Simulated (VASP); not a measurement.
# SrFeO3 (Pm-3m) in VASP: single point with PBEsol

Aim: the single point of SrFeO3 with PBEsol.

Everything below comes from runs of VASP 6.6.1. Logs are shortened: lines on timing, memory, paths and dates and some standing lists are left out, and cuts for length are marked.

**1. The cell of the first run**

It takes space group Pm-3m (No. 221, cubic). Conventional cell: a = 3.829 Å, b = 3.829 Å, c = 3.829 Å, α = 90.00°, β = 90.00°, γ = 90.00°. Within 3.6 Å of Sr (site symmetry m-3m) lie 12 O at 2.71 Å and 8 Fe at 3.32 Å. Fe (site symmetry m-3m) has 6 O at 1.91 Å within 2.5 Å. O (site symmetry 4/mmm) has 2 Fe at 1.91 Å within 2.5 Å.

**2. Single point, PBEsol, collinear spin, ferromagnetic start**

INCAR reads:

```
SYSTEM = SrFeO3
PREC = Accurate
ENCUT = 520
EDIFF = 1E-7
ISMEAR = -1
SIGMA = 0.1
LREAL = .FALSE.
LASPH = .TRUE.
NELM = 150
ALGO = Normal
ISIF = 2
LWAVE = .FALSE.
LCHARG = .TRUE.
ISPIN = 2
MAGMOM = 0 3.5 0 0 0
LORBIT = 11
LMAXMIX = 4
GGA = PS
LELF = .TRUE.
LVHAR = .TRUE.
NBANDS = 30
```

KPOINTS reads:

```
Automatic mesh
0
G
  6 6 6
  0 0 0
```

POSCAR reads:

```
SrFeO3
1.0
    3.8288100000      0.0000000000      0.0000000000
    0.0000000000      3.8288100000      0.0000000000
    0.0000000000      0.0000000000      3.8288100000
Sr Fe O
1 1 3
Direct
    0.0000000000      0.0000000000      0.0000000000
    0.5000000000      0.5000000000      0.5000000000
    0.0000000000      0.5000000000      0.5000000000
    0.5000000000      0.0000000000      0.5000000000
    0.5000000000      0.5000000000      0.0000000000
```

Potentials or basis: VASP PAW PBE potentials, release 64 (Sr_sv, Fe, O).

Run with:

```bash
> cat potpaw_PBE.64/Sr_sv/POTCAR potpaw_PBE.64/Fe/POTCAR potpaw_PBE.64/O/POTCAR > POTCAR
> mpirun -np 1 vasp_std > vasp.out
```

OUTCAR:

```text
SYSTEM = SrFeO3
   PREC = Accurate
   ENCUT = 520
   EDIFF = 1E-7
   ISMEAR = -1
   LREAL = .FALSE.
   LASPH = .TRUE.
   NELM = 150
   ISIF = 2
   ISPIN = 2
   LORBIT = 11
   GGA = PS

 ion  position               nearest neighbor table
   1  0.000  0.000  0.000-   3 2.71   4 2.71   5 2.71   3 2.71   4 2.71   3 2.71   5 2.71   3 2.71
                             4 2.71   5 2.71   4 2.71   5 2.71   2 3.32   2 3.32   2 3.32   2 3.32
   2  0.500  0.500  0.500-   3 1.91   4 1.91   5 1.91   5 1.91   4 1.91   3 1.91   1 3.32   1 3.32
                             1 3.32   1 3.32   1 3.32   1 3.32   1 3.32   1 3.32
   3  0.000  0.500  0.500-   2 1.91   2 1.91   1 2.71   1 2.71   1 2.71   1 2.71
   4  0.500  0.000  0.500-   2 1.91   2 1.91   1 2.71   1 2.71   1 2.71   1 2.71
   5  0.500  0.500  0.000-   2 1.91   2 1.91   1 2.71   1 2.71   1 2.71   1 2.71

  LATTYP: Found a simple cubic cell.
 ALAT       =     3.8288100000

  Lattice vectors:

 A1 = (   3.8288100000,   0.0000000000,   0.0000000000)
 A2 = (   0.0000000000,   3.8288100000,   0.0000000000)
 A3 = (   0.0000000000,   0.0000000000,   3.8288100000)

Analysis of symmetry for initial positions (statically):
=====================================================================
 Subroutine PRICEL returns:
 Original cell was already a primitive cell.

 Routine SETGRP: Setting up the symmetry group for a
 simple cubic supercell.

 Subroutine GETGRP returns: Found 48 space group operations
 (whereof 48 operations were pure point group operations)
 out of a pool of 48 trial point group operations.

The static configuration has the point symmetry O_h .

Analysis of symmetry for dynamics (positions and initial velocities):
=====================================================================
 Subroutine PRICEL returns:
 Original cell was already a primitive cell.

 Routine SETGRP: Setting up the symmetry group for a
 simple cubic supercell.

 Subroutine GETGRP returns: Found 48 space group operations
 (whereof 48 operations were pure point group operations)
 out of a pool of 48 trial point group operations.

The dynamic configuration has the point symmetry O_h .

Analysis of structural, dynamic, and magnetic symmetry:
=====================================================================
 Subroutine PRICEL returns:
 Original cell was already a primitive cell.

 Routine SETGRP: Setting up the symmetry group for a
 simple cubic supercell.

 Subroutine GETGRP returns: Found 48 space group operations
 (whereof 48 operations were pure point group operations)
 out of a pool of 48 trial point group operations.

The overall configuration has the point symmetry O_h .

 Subroutine INISYM returns: Found 48 space group operations
 (whereof 48 operations are pure point group operations),
 and found     1 'primitive' translations

----------------------------------------------------------------------------------------

                                     Primitive cell

  volume of cell :      56.1295

  direct lattice vectors                    reciprocal lattice vectors
     3.828810000  0.000000000  0.000000000     0.261177755  0.000000000  0.000000000
     0.000000000  3.828810000  0.000000000     0.000000000  0.261177755  0.000000000
     0.000000000  0.000000000  3.828810000     0.000000000  0.000000000  0.261177755

  length of vectors
     3.828810000  3.828810000  3.828810000     0.261177755  0.261177755  0.261177755

  position of ions in fractional coordinates (direct lattice)
     0.000000000  0.000000000  0.000000000
     0.500000000  0.500000000  0.500000000
     0.000000000  0.500000000  0.500000000
     0.500000000  0.000000000  0.500000000
     0.500000000  0.500000000  0.000000000

  ion indices of the primitive-cell ions
   primitive index   ion index
                 1           1
                 2           2
                 3           3
                 4           4
                 5           5

----------------------------------------------------------------------------------------

 KPOINTS: Automatic mesh

[... 21 lines left out ...]

 Following reciprocal coordinates:
            Coordinates               Weight
  0.000000  0.000000  0.000000      1.000000
  0.166667  0.000000  0.000000      6.000000
  0.333333  0.000000  0.000000      6.000000
  0.500000  0.000000  0.000000      3.000000
  0.166667  0.166667  0.000000     12.000000
  0.333333  0.166667  0.000000     24.000000
[... 12 lines left out ...]
  0.500000  0.500000  0.333333      6.000000
  0.500000  0.500000  0.500000      1.000000
   k-points           NKPTS =     20   k-points in BZ     NKDIM =     20   number of bands    NBANDS=     30
   number of dos      NEDOS =    301   number of ions     NIONS =      5
   total plane-waves  NPLWV =  21952
   dimension x,y,z NGX =    28 NGY =   28 NGZ =   28
   dimension x,y,z NGXF=    56 NGYF=   56 NGZF=   56
   ions per type =               1   1   3
   NGX,Y,Z   is equivalent  to a cutoff of  12.16, 12.16, 12.16 a.u.
   NGXF,Y,Z  is equivalent  to a cutoff of  24.32, 24.32, 24.32 a.u.
 SYSTEM =  SrFeO3
   PREC   = accura    normal or accurate (medium, high low for compatibility)
   ISTART =      0    job   : 0-new  1-cont  2-samecut
   ICHARG =      2    charge: 1-file 2-atom 10-const
   ISPIN  =      2    spin polarized calculation?
   LNONCOLLINEAR =      F non collinear calculations
   LSORBIT =      F    spin-orbit coupling
   LASPH  =      T    aspherical Exc in radial PAW
   ENCUT  =  520.0 eV  38.22 Ry    6.18 a.u.   7.12  7.12  7.12*2*pi/ulx,y,z
   NELM   =    150;   NELMIN=  2; NELMDL= -5     # of ELM steps
   EDIFF  = 0.1E-06   stopping-criterion for ELM
   LREAL  =      F    real-space projection
   EDIFFG = 0.1E-05   stopping-criterion for IOM
   NSW    =      0    number of steps for IOM
   IBRION =     -1    ionic relax: 0-MD 1-quasi-New 2-CG
   NFREE  =      0    steps in history (QN), initial steepest desc. (CG)
   ISIF   =      2    stress and relaxation
   ISYM   =      2    0-nonsym 1-usesym 2-fastsym
   POTIM  = 0.5000    time-step for ionic-motion
   TEBEG  =    0.0;   TEEND  =   0.0 temperature during run
   PSTRESS=    0.0 pullay stress
   NELECT =      36.0000    total number of electrons
   NUPDOWN=      -1.0000    fix difference up-down
   EMIN   =  10.00;   EMAX   =-10.00  energy-range for DOS
   EFERMI =   0.00;   METHOD = LEGACY
   ISMEAR =    -1;   SIGMA  =   0.10  broadening in eV -4-tet -1-fermi 0-gaus
   EFERMI_NEDOS =   21; number of points for ismear=-14 and -15
   IALGO  =     38    algorithm
   IMIX   =      4    mixing-type and parameters
     AMIX     =   0.40;   BMIX     =  1.00
     AMIX_MAG =   1.60;   BMIX_MAG =  1.00
  volume/ion in A,a.u.               =      11.23        75.76
  Fermi-wavevector in a.u.,A,eV,Ry     =   1.411817  2.667948 27.119517  1.993228
  Thomas-Fermi vector in A             =   2.533630
   LORBIT       =     11    0 simple, 1 ext, 2 COOP (PROOUT), +10 PAW based schemes
   GGA     = PS    functional components
   LHFCALC =     F    Hartree Fock is set to
   AEXX    =    0.0000 exact exchange contribution
   IVDW    =     0    specifies the selected vdW correction
   LEPSILON=     F    determine dielectric tensor
   LRPA    =     F    only Hartree local field effects (RPA)
 spin polarized calculation
  energy-cutoff  :      520.00
  volume of cell :       56.13
 maximum number of plane-waves:      1532
   NGX = 15   NGY = 15   NGZ = 15

 number of electron      35.9999971 magnetization       3.3125002

 Free energy of the ion-electron system (eV)
  ---------------------------------------------------
  ext. energy  EPLUGINS =         0.00000000
  ---------------------------------------------------
  free energy    TOTEN  =       -36.69545932 eV

  energy without entropy =      -36.63160177  energy(sigma->0) =      -36.66353055

 E-fermi :   3.6675     XC(G=0): -11.7415

 val. band max:        3.6618579475   @ k =   0.1667   0.0000   0.0000
 cond. band min:       3.6697506954   @ k =   0.1667   0.1667   0.0000
 fundamental gap:      0.0078927478
 Fermi energy:         3.6674664576

 spin component 1

 k-point     1 :       0.0000    0.0000    0.0000
  band No.  band energies     occupation
      1     -29.2105      1.00000
      2     -15.1041      1.00000
      3     -13.5790      1.00000
      4     -13.5790      1.00000
      5     -11.2548      1.00000
      6     -11.2548      1.00000
[... 649 lines left out ...]
     29      17.9085      0.00000
     30      17.9085      0.00000
 Fermi energy:         3.6674664576

 spin component 2

 k-point     1 :       0.0000    0.0000    0.0000
  band No.  band energies     occupation
      1     -29.2001      1.00000
      2     -14.8349      1.00000
      3     -13.2626      1.00000
      4     -13.2626      1.00000
      5     -11.2397      1.00000
      6     -11.2397      1.00000
[... 649 lines left out ...]
     29      18.1510      0.00000
     30      18.1510      0.00000

------------------------ aborting loop because EDIFF is reached ----------------------------------------

  FORCE on cell =-STRESS in cart. coord.  units (eV):
  Direction    XX          YY          ZZ          XY          YZ          ZX
  --------------------------------------------------------------------------------------
  -------------------------------------------------------------------------------------
  Total       -1.7416663     -1.7416663     -1.7416663      0.0000000     -0.0000000      0.0000000
  in kB      -49.7146157    -49.7146157    -49.7146157      0.0000000     -0.0000000      0.0000000
  external PRESSURE =     -49.7146157 kB  Pullay stress =       0.0000000 kB

 VOLUME and BASIS-vectors are now :
 -----------------------------------------------------------------------------
  energy-cutoff  :      520.00
  volume of cell :       56.13
      direct lattice vectors                 reciprocal lattice vectors
     3.828810000  0.000000000  0.000000000     0.261177755  0.000000000  0.000000000
     0.000000000  3.828810000  0.000000000     0.000000000  0.261177755  0.000000000
     0.000000000  0.000000000  3.828810000     0.000000000  0.000000000  0.261177755

 POSITION                                       TOTAL-FORCE (eV/Angst)
 -----------------------------------------------------------------------------------
      0.00000      0.00000      0.00000         0.000000      0.000000      0.000000
      1.91440      1.91440      1.91440         0.000000      0.000000      0.000000
      0.00000      1.91440      1.91440         0.000000      0.000000      0.000000
      1.91440      0.00000      1.91440         0.000000      0.000000      0.000000
      1.91440      1.91440      0.00000         0.000000      0.000000      0.000000
 -----------------------------------------------------------------------------------
    total drift:                                0.000000      0.000000      0.000000

  FREE ENERGIE OF THE ION-ELECTRON SYSTEM (eV)
  ---------------------------------------------------
  free  energy   TOTEN  =       -36.6954593159 eV

  energy  without entropy=      -36.6316017745  energy(sigma->0) =      -36.66353055

 total charge

# of ion       s       p       d       tot
------------------------------------------
    1        1.999   5.767   0.220   7.985
    2        0.430   0.699   6.056   7.185
    3        1.562   3.408   0.000   4.970
    4        1.562   3.408   0.000   4.970
    5        1.562   3.408   0.000   4.970
--------------------------------------------------
tot          7.115  16.689   6.276  30.081

 magnetization (x)

# of ion       s       p       d       tot
------------------------------------------
    1        0.002   0.005   0.006   0.012
    2        0.013   0.009   2.679   2.701
    3        0.010   0.132   0.000   0.141
    4        0.010   0.132   0.000   0.141
    5        0.010   0.132   0.000   0.141
--------------------------------------------------
tot          0.043   0.408   2.685   3.137
```

Wall time 2.2 min (1 thread of Intel Xeon 8259CL, shared host); peak memory 0.21 GiB.

Results:

| Quantity | Value |
| --- | --- |
| Free energy | -36.6955 eV |
| Pressure | -5.0 GPa |
| Net moment | 3.31 μB per cell |
| Site moments | Sr +0.01; Fe +2.70; O +0.14 μB |
| Valence electrons inside the program's atomic spheres | Sr 7.99; Fe 7.18; O 4.97 |

Caveat: the cell stands under tension; the PAW data sets were made with another functional, which shifts forces and pressure a little; a cell with one magnetic atom can't hold antiferromagnetic order, which such compounds often take; semilocal functionals often make such compounds metallic where correlation or magnetic order opens a gap, which also shifts bond lengths. With open d or f shells a metallic result of PBEsol can be an artefact of self-interaction; +U or a hybrid may open a gap.
